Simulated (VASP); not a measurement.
# HgPt (P4/mmm) in VASP: single point with PBEsol

Aim: the single point of HgPt with PBEsol.

All numbers are computed with VASP 6.6.1; they aren't measurements. Logs are shortened: lines on timing, memory, paths and dates and some standing lists are left out, and cuts for length are marked.

## Step 1: The cell of the first run

It takes space group P4/mmm (No. 123, tetragonal). Conventional cell: a = 2.971 Å, b = 2.971 Å, c = 3.825 Å, α = 90.00°, β = 90.00°, γ = 90.00°. Hg (site symmetry 4/mmm) has 8 Pt at 2.84 Å and 6 Hg at 2.97 to 3.83 Å within 3.9 Å. Pt (site symmetry 4/mmm) has 8 Hg at 2.84 Å and 6 Pt at 2.97 to 3.83 Å within 3.9 Å.

## Step 2: Single point, PBEsol

INCAR reads:

```
  PREC = Accurate
  ENCUT = 500
  EDIFF = 1E-6
  ISMEAR = 0
  SIGMA = 0.15
  LREAL = F
  LASPH = T
  NELM = 120
  ALGO = Normal
  ISIF = 2
  LWAVE = F
  LCHARG = T
  GGA = PS
  LELF = T
  LVHAR = T
  NBANDS = 26
  GGA_COMPAT = F
```

KPOINTS reads:

```
Automatic mesh
0
Gamma
  16 16 12
```

POSCAR reads:

```
HgPt
1.0
    2.9710000000      0.0000000000      0.0000000000
    0.0000000000      2.9710000000      0.0000000000
    0.0000000000      0.0000000000      3.8250000000
Hg Pt
1 1
Direct
    0.0000000000      0.0000000000      0.0000000000
    0.5000000000      0.5000000000      0.5000000000
```

Potentials or basis: VASP PAW PBE potentials, release 64 (Hg_sv_GW, Pt_sv_GW).

Launch:

```sh
> cat potpaw_PBE.64/Hg_sv_GW/POTCAR potpaw_PBE.64/Pt_sv_GW/POTCAR > POTCAR
> mpirun -np 1 vasp_std > vasp.out
```

OUTCAR:

```text
PREC = Accurate
   ENCUT = 500
   EDIFF = 1E-6
   ISMEAR = 0
   LREAL = F
   LASPH = T
   NELM = 120
   ISIF = 2
   GGA = PS

 ion  position               nearest neighbor table
   1  0.000  0.000  0.000-   2 2.84   2 2.84   2 2.84   2 2.84   2 2.84   2 2.84   2 2.84   2 2.84

   2  0.500  0.500  0.500-   1 2.84   1 2.84   1 2.84   1 2.84   1 2.84   1 2.84   1 2.84   1 2.84

  LATTYP: Found a simple tetragonal cell.
 ALAT       =     2.9710000000
 C/A-ratio  =     1.2874453046

  Lattice vectors:

 A1 = (   2.9710000000,   0.0000000000,   0.0000000000)
 A2 = (   0.0000000000,   2.9710000000,   0.0000000000)
 A3 = (   0.0000000000,   0.0000000000,   3.8250000000)

Analysis of symmetry for initial positions (statically):
=====================================================================
 Subroutine PRICEL returns:
 Original cell was already a primitive cell.

 Routine SETGRP: Setting up the symmetry group for a
 simple tetragonal supercell.

 Subroutine GETGRP returns: Found 16 space group operations
 (whereof 16 operations were pure point group operations)
 out of a pool of 16 trial point group operations.

The static configuration has the point symmetry D_4h.

Analysis of symmetry for dynamics (positions and initial velocities):
=====================================================================
 Subroutine PRICEL returns:
 Original cell was already a primitive cell.

 Routine SETGRP: Setting up the symmetry group for a
 simple tetragonal supercell.

 Subroutine GETGRP returns: Found 16 space group operations
 (whereof 16 operations were pure point group operations)
 out of a pool of 16 trial point group operations.

The dynamic configuration has the point symmetry D_4h.

 Subroutine INISYM returns: Found 16 space group operations
 (whereof 16 operations are pure point group operations),
 and found     1 'primitive' translations

----------------------------------------------------------------------------------------

                                     Primitive cell

  volume of cell :      33.7627

  direct lattice vectors                    reciprocal lattice vectors
     2.971000000  0.000000000  0.000000000     0.336587008  0.000000000  0.000000000
     0.000000000  2.971000000  0.000000000     0.000000000  0.336587008  0.000000000
     0.000000000  0.000000000  3.825000000     0.000000000  0.000000000  0.261437908

  length of vectors
     2.971000000  2.971000000  3.825000000     0.336587008  0.336587008  0.261437908

  position of ions in fractional coordinates (direct lattice)
     0.000000000  0.000000000  0.000000000
     0.500000000  0.500000000  0.500000000

  ion indices of the primitive-cell ions
   primitive index   ion index
                 1           1
                 2           2

----------------------------------------------------------------------------------------

 KPOINTS: Automatic mesh

Automatic generation of k-mesh.
 Grid dimensions read from file:
 generate k-points for:   16   16   12

 Generating k-lattice:

  Cartesian coordinates                     Fractional coordinates (reciprocal lattice)
     0.021036688  0.000000000  0.000000000     0.062500000  0.000000000  0.000000000
     0.000000000  0.021036688  0.000000000     0.000000000  0.062500000  0.000000000
     0.000000000  0.000000000  0.021786492     0.000000000  0.000000000  0.083333333

  Length of vectors
     0.021036688  0.021036688  0.021786492

  Shift w.r.t. Gamma in fractional coordinates (k-lattice)
     0.000000000  0.000000000  0.000000000

 Subroutine IBZKPT returns following result:
 ===========================================

 Found    315 irreducible k-points:

 Following reciprocal coordinates:
            Coordinates               Weight
  0.000000  0.000000  0.000000      1.000000
  0.062500  0.000000  0.000000      4.000000
  0.125000  0.000000  0.000000      4.000000
  0.187500  0.000000  0.000000      4.000000
  0.250000  0.000000  0.000000      4.000000
  0.312500  0.000000  0.000000      4.000000
[... 16 lines left out ...]
  0.437500  0.125000  0.000000      8.000000
  0.500000  0.125000  0.000000      4.000000
 [... further k-points ...]
   k-points           NKPTS =    315   k-points in BZ     NKDIM =    315   number of bands    NBANDS=     26
   number of dos      NEDOS =    301   number of ions     NIONS =      2
   total plane-waves  NPLWV =  16128
   dimension x,y,z NGX =    24 NGY =   24 NGZ =   28
   dimension x,y,z NGXF=    48 NGYF=   48 NGZF=   56
   ions per type =               1   1
   NGX,Y,Z   is equivalent  to a cutoff of  13.43, 13.43, 12.17 a.u.
   NGXF,Y,Z  is equivalent  to a cutoff of  26.86, 26.86, 24.34 a.u.
 SYSTEM =  unknown system
   PREC   = accura    normal or accurate (medium, high low for compatibility)
   ISTART =      0    job   : 0-new  1-cont  2-samecut
   ICHARG =      2    charge: 1-file 2-atom 10-const
   ISPIN  =      1    spin polarized calculation?
   LNONCOLLINEAR =      F non collinear calculations
   LSORBIT =      F    spin-orbit coupling
   LASPH  =      T    aspherical Exc in radial PAW
   ENCUT  =  500.0 eV  36.75 Ry    6.06 a.u.   5.42  5.42  6.97*2*pi/ulx,y,z
   NELM   =    120;   NELMIN=  2; NELMDL= -5     # of ELM steps
   EDIFF  = 0.1E-05   stopping-criterion for ELM
   LREAL  =      F    real-space projection
   EDIFFG = 0.1E-04   stopping-criterion for IOM
   NSW    =      0    number of steps for IOM
   IBRION =     -1    ionic relax: 0-MD 1-quasi-New 2-CG
   NFREE  =      0    steps in history (QN), initial steepest desc. (CG)
   ISIF   =      2    stress and relaxation
   ISYM   =      2    0-nonsym 1-usesym 2-fastsym
   POTIM  = 0.5000    time-step for ionic-motion
   TEBEG  =    0.0;   TEEND  =   0.0 temperature during run
   PSTRESS=    0.0 pullay stress
   NELECT =      38.0000    total number of electrons
   NUPDOWN=      -1.0000    fix difference up-down
   EMIN   =  10.00;   EMAX   =-10.00  energy-range for DOS
   EFERMI =   0.00;   METHOD = LEGACY
   ISMEAR =     0;   SIGMA  =   0.15  broadening in eV -4-tet -1-fermi 0-gaus
   EFERMI_NEDOS =   21; number of points for ismear=-14 and -15
   IALGO  =     38    algorithm
   IMIX   =      4    mixing-type and parameters
     AMIX     =   0.40;   BMIX     =  1.00
     AMIX_MAG =   1.60;   BMIX_MAG =  1.00
  volume/ion in A,a.u.               =      16.88       113.92
  Fermi-wavevector in a.u.,A,eV,Ry     =   1.702905  3.218024 39.455342  2.899886
  Thomas-Fermi vector in A             =   2.782589
   LORBIT       =      0    0 simple, 1 ext, 2 COOP (PROOUT), +10 PAW based schemes
   GGA     = PS    functional components
   LHFCALC =     F    Hartree Fock is set to
   AEXX    =    0.0000 exact exchange contribution
   IVDW    =     0    specifies the selected vdW correction
   LEPSILON=     F    determine dielectric tensor
   LRPA    =     F    only Hartree local field effects (RPA)
 non-spin polarized calculation
 Gauss-broadening in eV      SIGMA  =   0.15
  energy-cutoff  :      500.00
  volume of cell :       33.76
 maximum number of plane-waves:       886
 NGX is ok and might be reduce to    24
   NGX = 11   NGY = 11   NGZ = 13

 number of electron      38.0000000 magnetization

 Free energy of the ion-electron system (eV)
  ---------------------------------------------------
  ext. energy  EPLUGINS =         0.00000000
  ---------------------------------------------------
  free energy    TOTEN  =        -7.58221095 eV

  energy without entropy =       -7.57594137  energy(sigma->0) =       -7.57907616

 E-fermi :   9.3837     XC(G=0): -13.5763

 val. band max:        9.3623864020   @ k =   0.1250   0.0625   0.2500
 cond. band min:       9.4015033177   @ k =   0.1875   0.1250   0.3333
 fundamental gap:      0.0391169157
 Fermi energy:         9.3836881241

 k-point     1 :       0.0000    0.0000    0.0000
  band No.  band energies     occupation
      1    -105.9942      2.00000
      2     -88.7232      2.00000
      3     -54.2810      2.00000
      4     -54.2810      2.00000
      5     -54.2770      2.00000
      6     -42.9108      2.00000
[... 18 lines left out ...]
     25      25.1477      0.00000
     26      26.7597      0.00000

 k-point     2 :       0.0625    0.0000    0.0000
  band No.  band energies     occupation
      1    -105.9941      2.00000
      2     -88.7232      2.00000
      3     -54.2833      2.00000
      4     -54.2809      2.00000
      5     -54.2769      2.00000
      6     -42.9107      2.00000
[... 18 lines left out ...]
     25      25.4035      0.00000
     26      26.3992      0.00000

 k-point     3 :       0.1250    0.0000    0.0000
  band No.  band energies     occupation
      1    -105.9940      2.00000
      2     -88.7229      2.00000
      3     -54.2893      2.00000
      4     -54.2807      2.00000
      5     -54.2766      2.00000
      6     -42.9102      2.00000
[... 18 lines left out ...]
     25      25.3472      0.00000
     26      26.0323      0.00000

 k-point     4 :       0.1875    0.0000    0.0000
  band No.  band energies     occupation
      1    -105.9937      2.00000
      2     -88.7225      2.00000
      3     -54.2985      2.00000
      4     -54.2802      2.00000
      5     -54.2758      2.00000
      6     -42.9090      2.00000
[... 18 lines left out ...]
     25      24.3905      0.00000
     26      25.9742      0.00000
[... 496 lines left out ...]
      1    -105.9927      2.00000
      2     -88.7195      2.00000
      3     -54.3276      2.00000
      4     -54.2857      2.00000
      5     -54.2723      2.00000
      6     -42.9327      2.00000
[... 18 lines left out ...]
     25      22.6305      0.00000
     26      24.1896      0.00000

 k-point    23 :       0.4375    0.1250    0.0000
  band No.  band energies     occupation
      1    -105.9925      2.00000
      2     -88.7189      2.00000
      3     -54.3334      2.00000
      4     -54.2852      2.00000
      5     -54.2718      2.00000
      6     -42.9450      2.00000
[... 18 lines left out ...]
     25      21.5670      0.00000
     26      23.3877      0.00000

 k-point    24 :       0.5000    0.1250    0.0000
  band No.  band energies     occupation
      1    -105.9924      2.00000
      2     -88.7188      2.00000
      3     -54.3357      2.00000
      4     -54.2850      2.00000
      5     -54.2716      2.00000
      6     -42.9497      2.00000
[... 18 lines left out ...]
     25      22.0085      0.00000
     26      22.9334      0.00000

 [... further k-points ...]

------------------------ aborting loop because EDIFF is reached ----------------------------------------

  FORCE on cell =-STRESS in cart. coord.  units (eV):
  Direction    XX          YY          ZZ          XY          YZ          ZX
  --------------------------------------------------------------------------------------
  -------------------------------------------------------------------------------------
  Total        0.1077374      0.1077374      0.2693354      0.0000000      0.0000000      0.0000000
  in kB        5.1125823      5.1125823     12.7810725      0.0000000      0.0000000      0.0000000
  external PRESSURE =       7.6687457 kB  Pullay stress =       0.0000000 kB

 VOLUME and BASIS-vectors are now :
 -----------------------------------------------------------------------------
  energy-cutoff  :      500.00
  volume of cell :       33.76
      direct lattice vectors                 reciprocal lattice vectors
     2.971000000  0.000000000  0.000000000     0.336587008  0.000000000  0.000000000
     0.000000000  2.971000000  0.000000000     0.000000000  0.336587008  0.000000000
     0.000000000  0.000000000  3.825000000     0.000000000  0.000000000  0.261437908

 POSITION                                       TOTAL-FORCE (eV/Angst)
 -----------------------------------------------------------------------------------
      0.00000      0.00000      0.00000         0.000000      0.000000      0.000000
      1.48550      1.48550      1.91250         0.000000      0.000000      0.000000
 -----------------------------------------------------------------------------------
    total drift:                                0.000000      0.000000     -0.000000

  FREE ENERGIE OF THE ION-ELECTRON SYSTEM (eV)
  ---------------------------------------------------
  free  energy   TOTEN  =        -7.5822109459 eV

  energy  without entropy=       -7.5759413652  energy(sigma->0) =       -7.57907616
```

Run time: 95 s. Hardware: 1 thread of Intel Xeon 6975P-C (Granite Rapids), shared host; peak memory 0.41 GiB.

Results:

- Free energy: -7.5822 eV
- Pressure: 0.8 GPa
- Band gap on the k mesh: zero (bands 19 and 20 overlap by 3.94 eV)

Stress tensor (GPa, compression positive):
```
0.51 0.00 0.00
0.00 0.51 0.00
0.00 0.00 1.28
```

Levels at points of the mesh, in eV from the Fermi level:
```
           k point  band 15  band 16  band 17  band 18  band 19  band 20  band 21  band 22  band 23  band 24
(0.00, 0.00, 0.00)    -3.96    -3.04    -1.20    -1.20    -0.94     1.51     6.74     8.25     8.25    13.99
(0.50, 0.00, 0.00)    -4.08    -3.93    -3.54    -2.46    -1.78     0.76     8.78     9.70    10.24    10.79
(0.50, 0.50, 0.00)    -1.55    -1.55    -1.50    -0.23    -0.23    -0.07     4.06     5.25     9.39     9.97
(0.00, 0.00, 0.50)    -6.25    -4.49    -2.40    -2.30    -2.30    -1.12    13.50    13.50    14.14    14.25
(0.50, 0.00, 0.50)    -3.56    -1.94    -1.58    -1.31    -1.20    -1.09     2.67     3.11    12.87    13.24
(0.50, 0.50, 0.50)    -4.53    -4.53    -1.72    -0.06     1.66     4.98     5.95     5.95     6.02     6.02
```

Caveat: the PAW data sets were made with another functional, which shifts forces and pressure a little; spin-orbit coupling is left out, which moves the levels of the heavy elements.
